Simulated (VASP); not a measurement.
# In14Ga (a cell with a defect) in VASP: single point with PBEsol

Aim: the single point of In14Ga (a cell with a defect) with PBEsol.

Program: VASP 6.6.1. These are calculated values, not measurements. Logs are shortened: lines on timing, memory, paths and dates and some standing lists are left out, and cuts for length are marked.

## Step 1: The cell of the first run

The cell holds a defect, 15 atoms: a = 7.452 Å, b = 7.452 Å, c = 7.452 Å, α = 90.00°, β = 90.00°, γ = 90.00°.

## Step 2: Single point, PBEsol

File INCAR:

```
ALGO     = Normal         # electronic algorithm
EDIFF    = 1E-6           # SCF threshold, eV
ENCUT    = 520            # plane-wave cutoff, eV
GGA      = PS             # functional
ISIF     = 2              # what is computed and relaxed
ISMEAR   = 0              # smearing method
LASPH    = T              # aspherical terms in the spheres
LCHARG   = F              # write CHGCAR
LREAL    = Auto         
LWAVE    = F              # write WAVECAR
NBANDS   = 110            # bands
NELM     = 100            # most SCF steps
PREC     = Accurate       # precision mode
SIGMA    = 0.1            # smearing width, eV
```

File KPOINTS:

```
k-points
0
Gamma
  3 3 3
```

File POSCAR:

```
In14Ga
1.0
    7.4517846848      0.0000000000      0.0000000000
    0.0000000000      7.4517846848      0.0000000000
    0.0000000000      0.0000000000      7.4517846848
Ga In
1 14
Direct
    0.1249791881      0.1249791881      0.1249791881
    0.4977219763      0.0088729080      0.0088729080
    0.0088729080      0.4977219763      0.0088729080
    0.0088729080      0.0088729080      0.4977219763
    0.4878380353      0.4878380353      0.0093786929
    0.4878380353      0.0093786929      0.4878380353
    0.7522769695      0.2411302897      0.2411302897
    0.0093786929      0.4878380353      0.4878380353
    0.2411302897      0.7522769695      0.2411302897
    0.2411302897      0.2411302897      0.7522769695
    0.4903865523      0.4903865523      0.4903865523
    0.7621681571      0.7621681571      0.2406130982
    0.7621681571      0.2406130982      0.7621681571
    0.2406130982      0.7621681571      0.7621681571
    0.7596248737      0.7596248737      0.7596248737
```

Potentials or basis: VASP PAW PBE potentials, release 64 (Ga_d, In_d).

Launch:

```console
cat potpaw_PBE.64/Ga_d/POTCAR potpaw_PBE.64/In_d/POTCAR > POTCAR
mpirun -np 1 vasp_std > vasp.out
```

OUTCAR:

```text
EDIFF = 1E-6
   ENCUT = 520
   GGA = PS
   ISIF = 2
   ISMEAR = 0
   LASPH = T
   LREAL = Auto
   NELM = 100
   PREC = Accurate

 ion  position               nearest neighbor table
   1  0.125  0.125  0.125-   7 3.04   9 3.04  10 3.04   2 3.04   3 3.04   4 3.04
   2  0.498  0.009  0.009-   1 3.04   7 3.10  12 3.20  13 3.20   9 3.21  10 3.21  14 3.23  15 3.27
                             6 3.57   5 3.57   6 3.88   5 3.88
   3  0.009  0.498  0.009-   1 3.04   9 3.10  12 3.20  14 3.20   7 3.21  10 3.21  13 3.23  15 3.27
                             8 3.57   5 3.57   8 3.88   5 3.88
   4  0.009  0.009  0.498-   1 3.04  10 3.10  13 3.20  14 3.20   9 3.21   7 3.21  12 3.23  15 3.27
                             6 3.57   8 3.57   8 3.88   6 3.88
   5  0.488  0.488  0.009-   7 3.20   9 3.20  10 3.23  13 3.31  14 3.31  12 3.37  15 3.42   3 3.57
                             2 3.57  11 3.58  11 3.87   2 3.88   3 3.88
   6  0.488  0.009  0.488-  10 3.20   7 3.20   9 3.23  12 3.31  14 3.31  13 3.37  15 3.42   2 3.57
                             4 3.57  11 3.58  11 3.87   2 3.88   4 3.88
   7  0.752  0.241  0.241-   1 3.04   2 3.10   5 3.20   6 3.20   4 3.21   3 3.21   8 3.23  11 3.27
                            12 3.57  13 3.57  12 3.88  13 3.88
   8  0.009  0.488  0.488-  10 3.20   9 3.20   7 3.23  12 3.31  13 3.31  14 3.37  15 3.42   3 3.57
                             4 3.57  11 3.58  11 3.87   3 3.88   4 3.88
   9  0.241  0.752  0.241-   1 3.04   3 3.10   5 3.20   8 3.20   4 3.21   2 3.21   6 3.23  11 3.27
                            12 3.57  14 3.57  12 3.88  14 3.88
  10  0.241  0.241  0.752-   1 3.04   4 3.10   6 3.20   8 3.20   3 3.21   2 3.21   5 3.23  11 3.27
                            13 3.57  14 3.57  13 3.88  14 3.88
  11  0.490  0.490  0.490-   7 3.27   9 3.27  10 3.27  12 3.42  13 3.42  14 3.42  15 3.48   6 3.58
                             8 3.58   5 3.58   8 3.87   6 3.87   5 3.87
  12  0.762  0.762  0.241-   2 3.20   3 3.20   4 3.23   6 3.31   8 3.31   5 3.37  11 3.42   9 3.57
                             7 3.57  15 3.58  15 3.87   7 3.88   9 3.88
  13  0.762  0.241  0.762-   4 3.20   2 3.20   3 3.23   5 3.31   8 3.31   6 3.37  11 3.42  10 3.57
                             7 3.57  15 3.58  15 3.87   7 3.88  10 3.88
  14  0.241  0.762  0.762-   4 3.20   3 3.20   2 3.23   5 3.31   6 3.31   8 3.37  11 3.42  10 3.57
                             9 3.57  15 3.58  15 3.87   9 3.88  10 3.88
  15  0.760  0.760  0.760-   2 3.27   3 3.27   4 3.27   5 3.42   6 3.42   8 3.42  11 3.48  12 3.58
                            13 3.58  14 3.58  12 3.87  13 3.87  14 3.87

  LATTYP: Found a simple cubic cell.
 ALAT       =     7.4517846848

  Lattice vectors:

 A1 = (   7.4517846848,   0.0000000000,   0.0000000000)
 A2 = (   0.0000000000,   7.4517846848,   0.0000000000)
 A3 = (   0.0000000000,   0.0000000000,   7.4517846848)

Analysis of symmetry for initial positions (statically):
=====================================================================
 Subroutine PRICEL returns:
 Original cell was already a primitive cell.

 Routine SETGRP: Setting up the symmetry group for a
 simple cubic supercell.

 Subroutine GETGRP returns: Found  6 space group operations
[... 152 lines left out ...]
   IVDW    =     0    specifies the selected vdW correction
   LEPSILON=     F    determine dielectric tensor
   LRPA    =     F    only Hartree local field effects (RPA)
 non-spin polarized calculation
 Gauss-broadening in eV      SIGMA  =   0.10
  energy-cutoff  :      520.00
  volume of cell :      413.79
 maximum number of plane-waves:     11161
   NGX = 27   NGY = 27   NGZ = 27

 number of electron     195.0000066 magnetization

 Free energy of the ion-electron system (eV)
  ---------------------------------------------------
  ext. energy  EPLUGINS =         0.00000000
  ---------------------------------------------------
  free energy    TOTEN  =       -43.95894208 eV

  energy without entropy =      -43.89670733  energy(sigma->0) =      -43.92782471

 E-fermi :   6.3598     XC(G=0): -10.0655

 val. band max:        6.3431092049   @ k =   0.3333   0.0000   0.0000
 cond. band min:       6.3624490935   @ k =   0.3333   0.3333   0.3333
 fundamental gap:      0.0193398886
 Fermi energy:         6.3598082495

 k-point     1 :       0.0000    0.0000    0.0000
  band No.  band energies     occupation
      1      -8.3541      2.00000
      2      -8.3541      2.00000
      3      -8.3425      2.00000
      4      -8.3058      2.00000
      5      -8.3058      2.00000
      6      -8.2372      2.00000
[... 661 lines left out ...]
    108       8.2357      0.00000
    109       8.4958      0.00000
 [bands above 109 left out]

------------------------ aborting loop because EDIFF is reached ----------------------------------------

  FORCE on cell =-STRESS in cart. coord.  units (eV):
  Direction    XX          YY          ZZ          XY          YZ          ZX
  --------------------------------------------------------------------------------------
  -------------------------------------------------------------------------------------
  Total       -4.0652886     -4.0652886     -4.0652886     -0.3250217     -0.3250217     -0.3250217
  in kB      -15.7405922    -15.7405922    -15.7405922     -1.2584676     -1.2584676     -1.2584676
  external PRESSURE =     -15.7405922 kB  Pullay stress =       0.0000000 kB

 VOLUME and BASIS-vectors are now :
 -----------------------------------------------------------------------------
  energy-cutoff  :      520.00
  volume of cell :      413.79
      direct lattice vectors                 reciprocal lattice vectors
     7.451784685  0.000000000  0.000000000     0.134196041  0.000000000  0.000000000
     0.000000000  7.451784685  0.000000000     0.000000000  0.134196041  0.000000000
     0.000000000  0.000000000  7.451784685     0.000000000  0.000000000  0.134196041

 POSITION                                       TOTAL-FORCE (eV/Angst)
 -----------------------------------------------------------------------------------
      0.93132      0.93132      0.93132        -0.000023     -0.000023     -0.000023
      3.70892      0.06612      0.06612         0.022750     -0.010343     -0.010343
      0.06612      3.70892      0.06612        -0.010343      0.022750     -0.010343
      0.06612      0.06612      3.70892        -0.010343     -0.010343      0.022750
      3.63526      3.63526      0.06989        -0.015035     -0.015035     -0.002684
      3.63526      0.06989      3.63526        -0.015035     -0.002684     -0.015035
      5.60581      1.79685      1.79685        -0.022570      0.010368      0.010368
      0.06989      3.63526      3.63526        -0.002684     -0.015035     -0.015035
      1.79685      5.60581      1.79685         0.010368     -0.022570      0.010368
      1.79685      1.79685      5.60581         0.010368      0.010368     -0.022570
      3.65426      3.65426      3.65426        -0.016867     -0.016867     -0.016867
      5.67951      5.67951      1.79300         0.014883      0.014883      0.003269
      5.67951      1.79300      5.67951         0.014883      0.003269      0.014883
      1.79300      5.67951      5.67951         0.003269      0.014883      0.014883
      5.66056      5.66056      5.66056         0.016380      0.016380      0.016380
 -----------------------------------------------------------------------------------
    total drift:                               -0.001198     -0.001198     -0.001198

  FREE ENERGIE OF THE ION-ELECTRON SYSTEM (eV)
  ---------------------------------------------------
  free  energy   TOTEN  =       -43.9589420807 eV

  energy  without entropy=      -43.8967073320  energy(sigma->0) =      -43.92782471
```

OSZICAR:

```text
N       E                     dE             d eps       ncg     rms          rms(c)
DAV:   1     0.237651140307E+04    0.23765E+04   -0.89137E+04  1320   0.248E+03
DAV:   2     0.362741185288E+03   -0.20138E+04   -0.19938E+04  1320   0.683E+02
DAV:   3    -0.993876236953E+01   -0.37268E+03   -0.36257E+03  1350   0.275E+02
DAV:   4    -0.430496222934E+02   -0.33111E+02   -0.31664E+02  1520   0.821E+01
DAV:   5    -0.444803947003E+02   -0.14308E+01   -0.14090E+01  1728   0.157E+01    0.107E+01
DAV:   6    -0.440523632537E+02    0.42803E+00   -0.18518E+00  1668   0.831E+00    0.314E+00
DAV:   7    -0.439732699034E+02    0.79093E-01   -0.29373E-01  1504   0.361E+00    0.136E+00
DAV:   8    -0.439588821322E+02    0.14388E-01   -0.40817E-02  2054   0.176E+00    0.421E-01
DAV:   9    -0.439588715726E+02    0.10560E-04   -0.74012E-03  1904   0.903E-01    0.234E-01
DAV:  10    -0.439589622618E+02   -0.90689E-04   -0.13129E-03  1618   0.248E-01    0.846E-02
DAV:  11    -0.439589429080E+02    0.19354E-04   -0.11672E-04  1824   0.923E-02    0.221E-02
DAV:  12    -0.439589422594E+02    0.64867E-06   -0.25518E-05  1946   0.541E-02    0.843E-03
DAV:  13    -0.439589420807E+02    0.17864E-06   -0.37808E-06   988   0.145E-02
   1 F= -.43958942E+02 E0= -.43927825E+02  d E =-.622347E-01
```

Wall time 9.9 min (1 thread of Intel Xeon 8259CL, shared host); peak memory 0.47 GiB.

What came out:

* Free energy: -43.9589 eV
* Pressure: -1.6 GPa
* Largest force: 0.029 eV/Å
* Band gap on the k mesh: zero (an odd number of electrons rules out a gap without spin polarisation)

Forces in eV/Å, atoms in the order of the input:
```
Ga   0.000  0.000  0.000
In   0.023 -0.010 -0.010
In  -0.010  0.023 -0.010
In  -0.010 -0.010  0.023
In  -0.015 -0.015 -0.003
In  -0.015 -0.003 -0.015
In  -0.023  0.010  0.010
In  -0.003 -0.015 -0.015
In   0.010 -0.023  0.010
In   0.010  0.010 -0.023
In  -0.017 -0.017 -0.017
In   0.015  0.015  0.003
In   0.015  0.003  0.015
In   0.003  0.015  0.015
In   0.016  0.016  0.016
```

Caveat: the PAW data sets were made with another functional, which shifts forces and pressure a little; spin-orbit coupling is left out, which moves the levels of the heavy elements.
